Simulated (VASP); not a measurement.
# HPbBrO (Pnma) in VASP: electric field gradients with r2SCAN

Aim: the electric field gradients of HPbBrO with r2SCAN.

Program: VASP 6.6.1. These are calculated values, not measurements. Logs are shortened: lines on timing, memory, paths and dates and some standing lists are left out, and cuts for length are marked.

## Step 1: The cell of the first run

The structure is orthorhombic, space group Pnma (No. 62). Conventional cell: a = 7.390 Å, b = 4.088 Å, c = 10.021 Å, α = 90.00°, β = 90.00°, γ = 90.00°. H (site symmetry m) has 1 O at 0.98 Å within 1.3 Å. Within 3.3 Å of Pb (site symmetry m) lie 3 O at 2.42 to 2.46 Å and 4 H at 2.87 to 3.07 Å and 3 Br at 3.23 to 3.29 Å. Br (site symmetry m) has 5 H at 2.78 to 3.91 Å and 5 Pb at 3.23 to 3.46 Å and 6 O at 3.44 to 3.86 Å and 6 Br at 3.96 to 4.20 Å within 4.3 Å. O (site symmetry m) has 1 H at 0.98 Å within 1.3 Å.

## Step 2: Electric field gradients, r2SCAN

POSCAR

```
HPbBrO
1.0
    7.3905000000      0.0000000000      0.0000000000
    0.0000000000      4.0880000000      0.0000000000
    0.0000000000      0.0000000000     10.0209000000
H Pb Br O
4 4 4 4
Direct
    0.2940002002      0.2500000000      0.3844834460
    0.2059997998      0.7500000000      0.8844834460
    0.7940002002      0.2500000000      0.1155165540
    0.7059997998      0.7500000000      0.6155165540
    0.1972991480      0.2500000000      0.0861039969
    0.3027008520      0.7500000000      0.5861039969
    0.6972991480      0.2500000000      0.4138960031
    0.8027008520      0.7500000000      0.9138960031
    0.0540882243      0.7500000000      0.3211537444
    0.4459117757      0.2500000000      0.8211537444
    0.5540882243      0.7500000000      0.1788462556
    0.9459117757      0.2500000000      0.6788462556
    0.3762559313      0.2500000000      0.4605887556
    0.1237440687      0.7500000000      0.9605887556
    0.8762559313      0.2500000000      0.0394112444
    0.6237440687      0.7500000000      0.5394112444
```

INCAR.step1

```
SYSTEM = HPbBrO
PREC     = Accurate       ! precision mode
ENCUT    = 520            ! plane-wave cutoff, eV
ISMEAR   = -1             ! smearing method
SIGMA    = 0.02           ! smearing width, eV
LREAL    = Auto         
LASPH    = .True.         ! aspherical terms in the spheres
NELM     = 100            ! most SCF steps
NBANDS   = 70             ! bands
GGA      = PE             ! functional
ALGO     = Normal         ! electronic algorithm
EDIFF    = 1E-4           ! SCF threshold, eV
LWAVE    = .True.         ! write WAVECAR
LCHARG   = .False.        ! write CHGCAR
```

INCAR.step2

```
SYSTEM = HPbBrO
PREC     = Accurate       ! precision mode
ENCUT    = 520            ! plane-wave cutoff, eV
EDIFF    = 1E-8           ! SCF threshold, eV
ISMEAR   = -1             ! smearing method
SIGMA    = 0.02           ! smearing width, eV
LREAL    = Auto         
LASPH    = .True.         ! aspherical terms in the spheres
NELM     = 100            ! most SCF steps
ALGO     = Normal         ! electronic algorithm
ISIF     = 2              ! what is computed and relaxed
LWAVE    = .False.        ! write WAVECAR
LCHARG   = .False.        ! write CHGCAR
METAGGA  = R2SCAN         ! meta-GGA
LMIXTAU  = .True.       
LEFG     = .True.       
NBANDS   = 70             ! bands
ISTART   = 1
```

KPOINTS

```
Automatic mesh
0
Gamma
  3 6 3
  0 0 0
```

Potentials or basis: VASP PAW PBE potentials, release 64 (H, Pb_d, Br, O).

Command:

```console
$ cat potpaw_PBE.64/H/POTCAR potpaw_PBE.64/Pb_d/POTCAR potpaw_PBE.64/Br/POTCAR potpaw_PBE.64/O/POTCAR > POTCAR
$ cp INCAR.step1 INCAR
$ mpirun -np 1 vasp_std > vasp.out
$ cp INCAR.step2 INCAR
$ mpirun -np 1 vasp_std > vasp.out
```

OUTCAR:

```text
SYSTEM = HPbBrO
   PREC = Accurate
   ENCUT = 520
   EDIFF = 1E-8
   ISMEAR = -1
   LREAL = Auto
   LASPH = .True.
   NELM = 100
   ISIF = 2
   METAGGA = R2SCAN
   ISTART = 1

 ion  position               nearest neighbor table
   1  0.294  0.250  0.384-  13 0.98
   2  0.206  0.750  0.884-  14 0.98
   3  0.794  0.250  0.116-  15 0.98
   4  0.706  0.750  0.616-  16 0.98
   5  0.197  0.250  0.086-  15 2.42  14 2.46  14 2.46  10 3.23   9 3.29   9 3.29  11 3.46  11 3.46
                             8 3.96   8 3.96
   6  0.303  0.750  0.586-  16 2.42  13 2.46  13 2.46   9 3.23  10 3.29  10 3.29  12 3.46  12 3.46
                             7 3.96   7 3.96
   7  0.697  0.250  0.414-  13 2.42  16 2.46  16 2.46  12 3.23  11 3.29  11 3.29   9 3.46   9 3.46
                             6 3.96   6 3.96
   8  0.803  0.750  0.914-  14 2.42  15 2.46  15 2.46  11 3.23  12 3.29  12 3.29  10 3.46  10 3.46
                             5 3.96   5 3.96
   9  0.054  0.750  0.321-   6 3.23   5 3.29   5 3.29   7 3.46   7 3.46
  10  0.446  0.250  0.821-   5 3.23   6 3.29   6 3.29   8 3.46   8 3.46
  11  0.554  0.750  0.179-   8 3.23   7 3.29   7 3.29   5 3.46   5 3.46
  12  0.946  0.250  0.679-   7 3.23   8 3.29   8 3.29   6 3.46   6 3.46
  13  0.376  0.250  0.461-   1 0.98   7 2.42   6 2.46   6 2.46
  14  0.124  0.750  0.961-   2 0.98   8 2.42   5 2.46   5 2.46
  15  0.876  0.250  0.039-   3 0.98   5 2.42   8 2.46   8 2.46
  16  0.624  0.750  0.539-   4 0.98   6 2.42   7 2.46   7 2.46

  LATTYP: Found a simple orthorhombic cell.
 ALAT       =     4.0880000000
 B/A-ratio  =     1.8078522505
 C/A-ratio  =     2.4512964775

  Lattice vectors:

 A1 = (   0.0000000000,  -4.0880000000,   0.0000000000)
 A2 = (   7.3905000000,   0.0000000000,   0.0000000000)
 A3 = (   0.0000000000,   0.0000000000,  10.0209000000)

Analysis of symmetry for initial positions (statically):
=====================================================================
 Subroutine PRICEL returns:
 Original cell was already a primitive cell.

 Routine SETGRP: Setting up the symmetry group for a
 simple orthorhombic supercell.

 Subroutine GETGRP returns: Found  8 space group operations
 (whereof  2 operations were pure point group operations)
 out of a pool of  8 trial point group operations.

The static configuration has the point symmetry S_2 .
 The point group associated with its full space group is D_2h.

Analysis of symmetry for dynamics (positions and initial velocities):
=====================================================================
 Subroutine PRICEL returns:
 Original cell was already a primitive cell.

 Routine SETGRP: Setting up the symmetry group for a
 simple orthorhombic supercell.

 Subroutine GETGRP returns: Found  8 space group operations
 (whereof  2 operations were pure point group operations)
 out of a pool of  8 trial point group operations.

The dynamic configuration has the point symmetry S_2 .
 The point group associated with its full space group is D_2h.

 Subroutine INISYM returns: Found  8 space group operations
 (whereof  2 operations are pure point group operations),
 and found     1 'primitive' translations

----------------------------------------------------------------------------------------

                                     Primitive cell

  volume of cell :     302.7551

  direct lattice vectors                    reciprocal lattice vectors
     7.390500000  0.000000000  0.000000000     0.135308842  0.000000000  0.000000000
     0.000000000  4.088000000  0.000000000     0.000000000  0.244618395  0.000000000
     0.000000000  0.000000000 10.020900000     0.000000000  0.000000000  0.099791436

  length of vectors
     7.390500000  4.088000000 10.020900000     0.135308842  0.244618395  0.099791436

  position of ions in fractional coordinates (direct lattice)
     0.294000200  0.250000000  0.384483446
     0.205999800  0.750000000  0.884483446
     0.794000200  0.250000000  0.115516554
     0.705999800  0.750000000  0.615516554
     0.197299148  0.250000000  0.086103997
     0.302700852  0.750000000  0.586103997
[... 86 lines left out ...]
   ISPIN  =      1    spin polarized calculation?
   LNONCOLLINEAR =      F non collinear calculations
   LSORBIT =      F    spin-orbit coupling
   LASPH  =      T    aspherical Exc in radial PAW
   ENCUT  =  520.0 eV  38.22 Ry    6.18 a.u.  13.74  7.60 18.63*2*pi/ulx,y,z
   NELM   =    100;   NELMIN=  2; NELMDL=  0     # of ELM steps
   EDIFF  = 0.1E-07   stopping-criterion for ELM
   LREAL  =      T    real-space projection
   EDIFFG = 0.1E-06   stopping-criterion for IOM
   NSW    =      0    number of steps for IOM
   IBRION =     -1    ionic relax: 0-MD 1-quasi-New 2-CG
   NFREE  =      0    steps in history (QN), initial steepest desc. (CG)
   ISIF   =      2    stress and relaxation
   ISYM   =      2    0-nonsym 1-usesym 2-fastsym
   POTIM  = 0.5000    time-step for ionic-motion
   TEBEG  =    0.0;   TEEND  =   0.0 temperature during run
   PSTRESS=    0.0 pullay stress
   NELECT =     112.0000    total number of electrons
   NUPDOWN=      -1.0000    fix difference up-down
   EMIN   =  10.00;   EMAX   =-10.00  energy-range for DOS
   EFERMI =   0.00;   METHOD = LEGACY
   ISMEAR =    -1;   SIGMA  =   0.02  broadening in eV -4-tet -1-fermi 0-gaus
   EFERMI_NEDOS =   21; number of points for ismear=-14 and -15
   IALGO  =     38    algorithm
   IMIX   =      4    mixing-type and parameters
     AMIX     =   0.40;   BMIX     =  1.00
     AMIX_MAG =   1.60;   BMIX_MAG =  1.00
  volume/ion in A,a.u.               =      18.92       127.69
  Fermi-wavevector in a.u.,A,eV,Ry     =   1.175214  2.220833 18.791393  1.381128
  Thomas-Fermi vector in A             =   2.311599
   LORBIT       =      0    0 simple, 1 ext, 2 COOP (PROOUT), +10 PAW based schemes
   METAGGA = R2SCAN    functional components
   LHFCALC =     F    Hartree Fock is set to
   AEXX    =    0.0000 exact exchange contribution
   IVDW    =     0    specifies the selected vdW correction
   LEPSILON=     F    determine dielectric tensor
   LRPA    =     F    only Hartree local field effects (RPA)
 non-spin polarized calculation
  energy-cutoff  :      520.00
  volume of cell :      302.76
 maximum number of plane-waves:      8205
 NGX is ok and might be reduce to    56
   NGX = 27   NGY = 15   NGZ = 37

 number of electron     111.9999992 magnetization

 Free energy of the ion-electron system (eV)
  ---------------------------------------------------
  ext. energy  EPLUGINS =         0.00000000
  ---------------------------------------------------
  free energy    TOTEN  =      -334.70911645 eV

  energy without entropy =     -334.70911645  energy(sigma->0) =     -334.70911645

 E-fermi :   2.4301     XC(G=0):  -9.6786

 val. band max:        1.9679064780   @ k =   0.0000   0.0000   0.0000
 cond. band min:       5.5484662630   @ k =   0.3333   0.0000   0.0000
 fundamental gap:      3.5805597850
 Fermi energy:         2.4300680028

 k-point     1 :       0.0000    0.0000    0.0000
  band No.  band energies     occupation
      1     -17.7233      2.00000
      2     -17.7120      2.00000
      3     -17.4431      2.00000
      4     -17.4404      2.00000
      5     -13.9686      2.00000
      6     -13.9473      2.00000
[... 1125 lines left out ...]
     67       8.5309      0.00000
     68       8.5309      0.00000
 [bands above 68 left out]

------------------------ aborting loop because EDIFF is reached ----------------------------------------

  FORCE on cell =-STRESS in cart. coord.  units (eV):
  Direction    XX          YY          ZZ          XY          YZ          ZX
  --------------------------------------------------------------------------------------
  -------------------------------------------------------------------------------------
  Total       -0.3394348      0.1223466     -0.1202142     -0.0000000      0.0000000      0.0000000
  in kB       -1.7962859      0.6474573     -0.6361727     -0.0000000      0.0000000      0.0000000
  external PRESSURE =      -0.5950004 kB  Pullay stress =       0.0000000 kB

 VOLUME and BASIS-vectors are now :
 -----------------------------------------------------------------------------
  energy-cutoff  :      520.00
  volume of cell :      302.76
      direct lattice vectors                 reciprocal lattice vectors
     7.390500000  0.000000000  0.000000000     0.135308842  0.000000000  0.000000000
     0.000000000  4.088000000  0.000000000     0.000000000  0.244618395  0.000000000
     0.000000000  0.000000000 10.020900000     0.000000000  0.000000000  0.099791436

 POSITION                                       TOTAL-FORCE (eV/Angst)
 -----------------------------------------------------------------------------------
      2.17281      1.02200      3.85287         0.162212      0.000000      0.207989
      1.52244      3.06600      8.86332        -0.162212      0.000000      0.207989
      5.86806      1.02200      1.15758         0.162212      0.000000     -0.207989
      5.21769      3.06600      6.16803        -0.162212      0.000000     -0.207989
      1.45814      1.02200      0.86284        -0.143652     -0.000000     -0.124276
      2.23711      3.06600      5.87329         0.143652      0.000000     -0.124276
[... 8 lines left out ...]
      6.47597      1.02200      0.39494        -0.099969      0.000000      0.138510
      4.60978      3.06600      5.40539         0.099969      0.000000      0.138510
 -----------------------------------------------------------------------------------
    total drift:                                0.000000     -0.000000      0.000000

  FREE ENERGIE OF THE ION-ELECTRON SYSTEM (eV)
  ---------------------------------------------------
  free  energy   TOTEN  =      -334.7091164468 eV

  energy  without entropy=     -334.7091164468  energy(sigma->0) =     -334.70911645

 Electric field gradients (V/A^2)
---------------------------------------------------------------------
 ion       V_xx      V_yy      V_zz      V_xy      V_xz      V_yz
---------------------------------------------------------------------
   1       2.885   -20.670    17.785     0.000    29.848     0.000
   2       2.885   -20.670    17.785    -0.000   -29.848     0.000
   3       2.885   -20.670    17.785    -0.000   -29.848     0.000
   4       2.885   -20.670    17.785    -0.000    29.848     0.000
   5     -41.479    -7.171    48.650    -0.000  -108.518    -0.000
   6     -41.479    -7.171    48.650     0.000   108.518     0.000
[... 8 lines left out ...]
  15       9.569   -54.396    44.828     0.000   -74.243    -0.000
  16       9.569   -54.396    44.828    -0.000    74.243     0.000
---------------------------------------------------------------------

 Electric field gradients after diagonalization (V/A^2)
 (convention: |V_zz| > |V_xx| > |V_yy|)
----------------------------------------------------------------------
 ion       V_xx      V_yy      V_zz     asymmetry (V_yy - V_xx)/ V_zz
----------------------------------------------------------------------
   1     -20.670   -20.429    41.099       0.006
   2     -20.670   -20.429    41.099       0.006
   3     -20.670   -20.429    41.099       0.006
   4     -20.670   -20.429    41.099       0.006
   5    -113.918    -7.171   121.089       0.882
   6    -113.918    -7.171   121.089       0.882
[... 8 lines left out ...]
  15     -54.396   -49.109   103.505       0.051
  16     -54.396   -49.109   103.505       0.051
----------------------------------------------------------------------

           NMR quadrupolar parameters

 Cq : quadrupolar parameter    Cq=e*Q*V_zz/h
 eta: asymmetry parameters     (V_yy - V_xx)/ V_zz
 Q  : nuclear electric quadrupole moment in mb (millibarn)
----------------------------------------------------------------------
 ion       Cq(MHz)       eta       Q (mb)
----------------------------------------------------------------------
   1       0.099       0.006       1.000
   2       0.099       0.006       1.000
   3       0.099       0.006       1.000
   4       0.099       0.006       1.000
   5       0.293       0.882       1.000
   6       0.293       0.882       1.000
[... 8 lines left out ...]
  15       0.250       0.051       1.000
  16       0.250       0.051       1.000
----------------------------------------------------------------------
```

Run time: 12 min. Hardware: 1 thread of AMD EPYC 9R45 (Zen 5), shared host; peak memory 0.49 GiB.

What came out:

```yaml
Free_energy: -334.7091 eV
Pressure: -0.1 GPa
Largest_force: 0.264 eV/Å
Band_gap_on_the_k_mesh: 3.58 eV (least direct gap 3.67 eV)
Largest_electric_field_gradient_by_atom: H +41.1; Pb +121.1; Br +40.2; O +103.5 V/Å²
```

Forces on the atoms (eV/Å):
```
H    0.162  0.000  0.208
H   -0.162  0.000  0.208
H    0.162  0.000 -0.208
H   -0.162  0.000 -0.208
Pb  -0.144  0.000 -0.124
Pb   0.144  0.000 -0.124
Pb  -0.144  0.000  0.124
Pb   0.144  0.000  0.124
Br   0.009  0.000  0.003
Br  -0.009  0.000  0.003
Br   0.009  0.000 -0.003
Br  -0.009  0.000 -0.003
O   -0.100  0.000 -0.139
O    0.100  0.000 -0.139
O   -0.100  0.000  0.139
O    0.100  0.000  0.139
```

Electric field gradients, principal values (V/Å²):
```
 atom    least    middle  greatest (by size)
  1 H  -20.429   -20.670              41.099
  2 H  -20.429   -20.670              41.099
  3 H  -20.429   -20.670              41.099
  4 H  -20.429   -20.670              41.099
 5 Pb   -7.171  -113.918             121.089
 6 Pb   -7.171  -113.918             121.089
 7 Pb   -7.171  -113.918             121.089
 8 Pb   -7.171  -113.918             121.089
 9 Br  -11.939   -28.285              40.223
10 Br  -11.939   -28.285              40.223
11 Br  -11.939   -28.285              40.223
12 Br  -11.939   -28.285              40.223
 13 O  -49.109   -54.396             103.505
 14 O  -49.109   -54.396             103.505
 15 O  -49.109   -54.396             103.505
 16 O  -49.109   -54.396             103.505
```

Caveat: without QUAD_EFG the Cq values of the log hold for a quadrupole moment of 1 mb, not for the nuclei; the PAW data sets were made with another functional, which shifts forces and pressure a little; spin-orbit coupling is left out, which moves the levels of the heavy elements. A k mesh can miss the band edges.
